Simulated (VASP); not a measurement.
# NaWO3 (Pm-3m) in VASP: further runs

The runs below take NaWO3 through single point, with PBEsol.

All numbers are computed with VASP 6.6.1; they aren't measurements. Logs are shortened: lines on timing, memory, paths and dates and some standing lists are left out, and cuts for length are marked.

### Step 1. The crystal as given

The structure is cubic, space group Pm-3m (No. 221). Conventional cell: a = 3.914 Å, b = 3.914 Å, c = 3.914 Å, α = 90.00°, β = 90.00°, γ = 90.00°. Around Na (site symmetry m-3m) lie 12 O at 2.77 Å. Around W (site symmetry m-3m) lie 6 O at 1.96 Å. O (site symmetry 4/mmm) has 2 W at 1.96 Å as nearest neighbours.

### Step 2. Single point, PBEsol

INCAR

```
ALGO = Normal
EDIFF = 1E-6
ENCUT = 520
GGA = PS
ISIF = 2
ISMEAR = 0
LASPH = True
LCHARG = False
LREAL = False
LWAVE = False
NBANDS = 28
NELM = 60
PREC = Accurate
SIGMA = 0.1
```

KPOINTS

```
k-points
0
Gamma
  10 10 10
```

POSCAR

```
NaWO3
1.0
    3.9137391156      0.0000000000      0.0000000000
    0.0000000000      3.9137391156      0.0000000000
    0.0000000000      0.0000000000      3.9137391156
Na W O
1 1 3
Direct
    0.0000000000      0.0000000000      0.0000000000
    0.5000000000      0.5000000000      0.5000000000
    0.5000000000      0.5000000000      0.0000000000
    0.0000000000      0.5000000000      0.5000000000
    0.5000000000      0.0000000000      0.5000000000
```

Potentials or basis: VASP PAW PBE potentials, release 64 (Na_pv, W_sv, O).

Launch:

```sh
$ cat potpaw_PBE.64/Na_pv/POTCAR potpaw_PBE.64/W_sv/POTCAR potpaw_PBE.64/O/POTCAR > POTCAR
$ mpirun -np 1 vasp_std > vasp.out
```

OUTCAR:

```text
EDIFF = 1E-6
   ENCUT = 520
   GGA = PS
   ISIF = 2
   ISMEAR = 0
   LASPH = True
   LREAL = False
   NELM = 60
   PREC = Accurate

 ion  position               nearest neighbor table
   1  0.000  0.000  0.000-
   2  0.500  0.500  0.500-   3 1.96   4 1.96   5 1.96   3 1.96   5 1.96   4 1.96
   3  0.500  0.500  0.000-   2 1.96   2 1.96
   4  0.000  0.500  0.500-   2 1.96   2 1.96
   5  0.500  0.000  0.500-   2 1.96   2 1.96

  LATTYP: Found a simple cubic cell.
 ALAT       =     3.9137391156

  Lattice vectors:

 A1 = (   3.9137391156,   0.0000000000,   0.0000000000)
 A2 = (   0.0000000000,   3.9137391156,   0.0000000000)
 A3 = (   0.0000000000,   0.0000000000,   3.9137391156)

Analysis of symmetry for initial positions (statically):
=====================================================================
 Subroutine PRICEL returns:
 Original cell was already a primitive cell.

 Routine SETGRP: Setting up the symmetry group for a
 simple cubic supercell.

 Subroutine GETGRP returns: Found 48 space group operations
 (whereof 48 operations were pure point group operations)
 out of a pool of 48 trial point group operations.

The static configuration has the point symmetry O_h .

Analysis of symmetry for dynamics (positions and initial velocities):
=====================================================================
 Subroutine PRICEL returns:
 Original cell was already a primitive cell.

 Routine SETGRP: Setting up the symmetry group for a
 simple cubic supercell.

 Subroutine GETGRP returns: Found 48 space group operations
 (whereof 48 operations were pure point group operations)
 out of a pool of 48 trial point group operations.

The dynamic configuration has the point symmetry O_h .

 Subroutine INISYM returns: Found 48 space group operations
 (whereof 48 operations are pure point group operations),
 and found     1 'primitive' translations

----------------------------------------------------------------------------------------

                                     Primitive cell

  volume of cell :      59.9481

  direct lattice vectors                    reciprocal lattice vectors
     3.913739116  0.000000000  0.000000000     0.255510133  0.000000000  0.000000000
     0.000000000  3.913739116  0.000000000     0.000000000  0.255510133  0.000000000
     0.000000000  0.000000000  3.913739116     0.000000000  0.000000000  0.255510133

  length of vectors
     3.913739116  3.913739116  3.913739116     0.255510133  0.255510133  0.255510133

  position of ions in fractional coordinates (direct lattice)
     0.000000000  0.000000000  0.000000000
     0.500000000  0.500000000  0.500000000
     0.500000000  0.500000000  0.000000000
     0.000000000  0.500000000  0.500000000
     0.500000000  0.000000000  0.500000000

  ion indices of the primitive-cell ions
   primitive index   ion index
                 1           1
                 2           2
                 3           3
                 4           4
                 5           5

----------------------------------------------------------------------------------------

 KPOINTS: k-points

Automatic generation of k-mesh.
 Grid dimensions read from file:
 generate k-points for:   10   10   10

 Generating k-lattice:

  Cartesian coordinates                     Fractional coordinates (reciprocal lattice)
     0.025551013  0.000000000  0.000000000     0.100000000  0.000000000  0.000000000
     0.000000000  0.025551013  0.000000000     0.000000000  0.100000000  0.000000000
     0.000000000  0.000000000  0.025551013     0.000000000  0.000000000  0.100000000

  Length of vectors
     0.025551013  0.025551013  0.025551013

  Shift w.r.t. Gamma in fractional coordinates (k-lattice)
     0.000000000  0.000000000  0.000000000

 Subroutine IBZKPT returns following result:
 ===========================================

 Found     56 irreducible k-points:

 Following reciprocal coordinates:
            Coordinates               Weight
  0.000000  0.000000  0.000000      1.000000
  0.100000  0.000000  0.000000      6.000000
  0.200000  0.000000  0.000000      6.000000
  0.300000  0.000000  0.000000      6.000000
  0.400000  0.000000  0.000000      6.000000
  0.500000  0.000000  0.000000      3.000000
[... 16 lines left out ...]
  0.200000  0.100000  0.100000     24.000000
  0.300000  0.100000  0.100000     24.000000
 [... further k-points ...]
   k-points           NKPTS =     56   k-points in BZ     NKDIM =     56   number of bands    NBANDS=     28
   number of dos      NEDOS =    301   number of ions     NIONS =      5
   total plane-waves  NPLWV =  27000
   dimension x,y,z NGX =    30 NGY =   30 NGZ =   30
   dimension x,y,z NGXF=    60 NGYF=   60 NGZF=   60
   ions per type =               1   1   3
   NGX,Y,Z   is equivalent  to a cutoff of  12.74, 12.74, 12.74 a.u.
   NGXF,Y,Z  is equivalent  to a cutoff of  25.49, 25.49, 25.49 a.u.
 SYSTEM =  unknown system
   PREC   = accura    normal or accurate (medium, high low for compatibility)
   ISTART =      0    job   : 0-new  1-cont  2-samecut
   ICHARG =      2    charge: 1-file 2-atom 10-const
   ISPIN  =      1    spin polarized calculation?
   LNONCOLLINEAR =      F non collinear calculations
   LSORBIT =      F    spin-orbit coupling
   LASPH  =      T    aspherical Exc in radial PAW
   ENCUT  =  520.0 eV  38.22 Ry    6.18 a.u.   7.28  7.28  7.28*2*pi/ulx,y,z
   NELM   =     60;   NELMIN=  2; NELMDL= -5     # of ELM steps
   EDIFF  = 0.1E-05   stopping-criterion for ELM
   LREAL  =      F    real-space projection
   EDIFFG = 0.1E-04   stopping-criterion for IOM
   NSW    =      0    number of steps for IOM
   IBRION =     -1    ionic relax: 0-MD 1-quasi-New 2-CG
   NFREE  =      0    steps in history (QN), initial steepest desc. (CG)
   ISIF   =      2    stress and relaxation
   ISYM   =      2    0-nonsym 1-usesym 2-fastsym
   POTIM  = 0.5000    time-step for ionic-motion
   TEBEG  =    0.0;   TEEND  =   0.0 temperature during run
   PSTRESS=    0.0 pullay stress
   NELECT =      39.0000    total number of electrons
   NUPDOWN=      -1.0000    fix difference up-down
   EMIN   =  10.00;   EMAX   =-10.00  energy-range for DOS
   EFERMI =   0.00;   METHOD = LEGACY
   ISMEAR =     0;   SIGMA  =   0.10  broadening in eV -4-tet -1-fermi 0-gaus
   EFERMI_NEDOS =   21; number of points for ismear=-14 and -15
   IALGO  =     38    algorithm
   IMIX   =      4    mixing-type and parameters
     AMIX     =   0.40;   BMIX     =  1.00
     AMIX_MAG =   1.60;   BMIX_MAG =  1.00
  volume/ion in A,a.u.               =      11.99        80.91
  Fermi-wavevector in a.u.,A,eV,Ry     =   1.418528  2.680629 27.377927  2.012221
  Thomas-Fermi vector in A             =   2.539644
   LORBIT       =      0    0 simple, 1 ext, 2 COOP (PROOUT), +10 PAW based schemes
   GGA     = PS    functional components
   LHFCALC =     F    Hartree Fock is set to
   AEXX    =    0.0000 exact exchange contribution
   IVDW    =     0    specifies the selected vdW correction
   LEPSILON=     F    determine dielectric tensor
   LRPA    =     F    only Hartree local field effects (RPA)
 non-spin polarized calculation
 Gauss-broadening in eV      SIGMA  =   0.10
  energy-cutoff  :      520.00
  volume of cell :       59.95
 maximum number of plane-waves:      1640
 NGX is ok and might be reduce to    30
   NGX = 15   NGY = 15   NGZ = 15

 number of electron      39.0000025 magnetization

 Free energy of the ion-electron system (eV)
  ---------------------------------------------------
  ext. energy  EPLUGINS =         0.00000000
  ---------------------------------------------------
  free energy    TOTEN  =       -41.59838498 eV

  energy without entropy =      -41.58610521  energy(sigma->0) =      -41.59224509

 E-fermi :   5.5449     XC(G=0): -10.8576

 val. band max:        5.5264865543   @ k =   0.2000   0.1000   0.0000
 cond. band min:       5.5468646045   @ k =   0.3000   0.2000   0.1000
 fundamental gap:      0.0203780502
 Fermi energy:         5.5448805064

 k-point     1 :       0.0000    0.0000    0.0000
  band No.  band energies     occupation
      1     -70.5670      2.00000
      2     -34.8008      2.00000
      3     -34.8008      2.00000
      4     -34.8008      2.00000
      5     -18.6985      2.00000
      6     -18.6985      2.00000
[... 20 lines left out ...]
     27      14.1183      0.00000
     28      15.9346      0.00000

 k-point     2 :       0.1000    0.0000    0.0000
  band No.  band energies     occupation
      1     -70.5670      2.00000
      2     -34.8069      2.00000
      3     -34.8006      2.00000
      4     -34.8006      2.00000
      5     -18.7017      2.00000
      6     -18.6983      2.00000
[... 20 lines left out ...]
     27      14.2750      0.00000
     28      15.9556      0.00000

 k-point     3 :       0.2000    0.0000    0.0000
  band No.  band energies     occupation
      1     -70.5669      2.00000
      2     -34.8226      2.00000
      3     -34.7999      2.00000
      4     -34.7999      2.00000
      5     -18.7100      2.00000
      6     -18.6980      2.00000
[... 20 lines left out ...]
     27      14.7047      0.00000
     28      16.2443      0.00000

 k-point     4 :       0.3000    0.0000    0.0000
  band No.  band energies     occupation
      1     -70.5668      2.00000
      2     -34.8420      2.00000
      3     -34.7991      2.00000
      4     -34.7991      2.00000
      5     -18.7201      2.00000
      6     -18.6975      2.00000
[... 578 lines left out ...]
     27      14.1485      0.00000
     28      15.8052      0.00000

 k-point    23 :       0.2000    0.1000    0.1000
  band No.  band energies     occupation
      1     -70.5668      2.00000
      2     -34.8221      2.00000
      3     -34.8057      2.00000
      4     -34.8056      2.00000
      5     -18.7094      2.00000
      6     -18.7006      2.00000
[... 20 lines left out ...]
     27      14.5348      0.00000
     28      15.8024      0.00000

 k-point    24 :       0.3000    0.1000    0.1000
  band No.  band energies     occupation
      1     -70.5667      2.00000
      2     -34.8415      2.00000
      3     -34.8049      2.00000
      4     -34.8048      2.00000
      5     -18.7184      2.00000
      6     -18.6999      2.00000
[... 20 lines left out ...]
     27      15.0565      0.00000
     28      15.9526      0.00000

 [... further k-points ...]

------------------------ aborting loop because EDIFF is reached ----------------------------------------

  FORCE on cell =-STRESS in cart. coord.  units (eV):
  Direction    XX          YY          ZZ          XY          YZ          ZX
  --------------------------------------------------------------------------------------
  -------------------------------------------------------------------------------------
  Total       -1.8409881     -1.8409881     -1.8409881     -0.0000000     -0.0000000      0.0000000
  in kB      -49.2023599    -49.2023599    -49.2023599     -0.0000000     -0.0000000      0.0000000
  external PRESSURE =     -49.2023599 kB  Pullay stress =       0.0000000 kB

 VOLUME and BASIS-vectors are now :
 -----------------------------------------------------------------------------
  energy-cutoff  :      520.00
  volume of cell :       59.95
      direct lattice vectors                 reciprocal lattice vectors
     3.913739116  0.000000000  0.000000000     0.255510133  0.000000000  0.000000000
     0.000000000  3.913739116  0.000000000     0.000000000  0.255510133  0.000000000
     0.000000000  0.000000000  3.913739116     0.000000000  0.000000000  0.255510133

 POSITION                                       TOTAL-FORCE (eV/Angst)
 -----------------------------------------------------------------------------------
      0.00000      0.00000      0.00000         0.000000      0.000000      0.000000
      1.95687      1.95687      1.95687         0.000000      0.000000      0.000000
      1.95687      1.95687      0.00000         0.000000      0.000000      0.000000
      0.00000      1.95687      1.95687         0.000000      0.000000      0.000000
      1.95687      0.00000      1.95687         0.000000      0.000000      0.000000
 -----------------------------------------------------------------------------------
    total drift:                                0.000000      0.000000     -0.000000

  FREE ENERGIE OF THE ION-ELECTRON SYSTEM (eV)
  ---------------------------------------------------
  free  energy   TOTEN  =       -41.5983849761 eV

  energy  without entropy=      -41.5861052073  energy(sigma->0) =      -41.59224509
```

Wall time 2 min (1 thread of Intel Xeon Platinum 8259CL at 2.50GHz (Skylake/Cascade Lake), shared host); peak memory 0.22 GiB.

Results:

- Free energy: -41.5984 eV
- Pressure: -4.9 GPa
- Band gap on the k mesh: none (metal or under the smearing width)

Caveat: the PAW data sets were made with another functional, which shifts forces and pressure a little; an odd number of electrons without spin polarisation forces a metal; a magnetic or distorted state may lie lower.

### Step 3. Single point, PBEsol

This run uses another cell than the first one, of 12.34 Å³/atom, 1.029 times its volume.

INCAR, as its differences from that of step 2:

```diff
@@ -11,3 +11,3 @@
 NBANDS = 28
-NELM = 60
+NELM = 80
 PREC = Accurate
```

KPOINTS is that of step 2.

POSCAR, as its differences from that of step 2:

```diff
@@ -2,5 +2,5 @@
 1.0
-    3.9137391156      0.0000000000      0.0000000000
-    0.0000000000      3.9137391156      0.0000000000
-    0.0000000000      0.0000000000      3.9137391156
+    3.9513735311      0.0000000000      0.0000000000
+    0.0000000000      3.9513735311      0.0000000000
+    0.0000000000      0.0000000000      3.9513735311
 Na W O
```

Potentials or basis: VASP PAW PBE potentials, release 64 (Na_pv, W_sv, O).

Launch:

```sh
$ cat potpaw_PBE.64/Na_pv/POTCAR potpaw_PBE.64/W_sv/POTCAR potpaw_PBE.64/O/POTCAR > POTCAR
$ mpirun -np 1 vasp_std > vasp.out
```

Run time: 2.3 min. Hardware: 1 thread of Intel Xeon Platinum 8259CL at 2.50GHz (Skylake/Cascade Lake), shared host; peak memory 0.23 GiB.

Results (log left out):

```yaml
Free_energy: -41.5167 eV
Pressure: -10.3 GPa
Band_gap_on_the_k_mesh: none (metal or under the smearing width)
```

Levels at points of the mesh, in eV from the Fermi level:
```tsv
k point	band 16	band 17	band 18	band 19	band 20	band 21	band 22	band 23
(0.00, 0.00, 0.00)	-3.69	-3.48	-3.48	-3.48	-1.34	-1.34	-1.34	2.24
(0.50, 0.00, 0.00)	-5.14	-4.05	-3.54	-3.54	-1.27	1.57	1.57	2.94
(0.50, 0.50, 0.00)	-4.63	-4.49	-4.49	-2.62	1.60	1.60	2.80	4.03
(0.50, 0.50, 0.50)	-7.42	-2.61	-2.61	-2.61	2.83	2.83	2.83	4.97
```

Caveat: the PAW data sets were made with another functional, which shifts forces and pressure a little; an odd number of electrons without spin polarisation forces a metal; a magnetic or distorted state may lie lower. The run has no spin-orbit coupling, so splittings on W are missing.
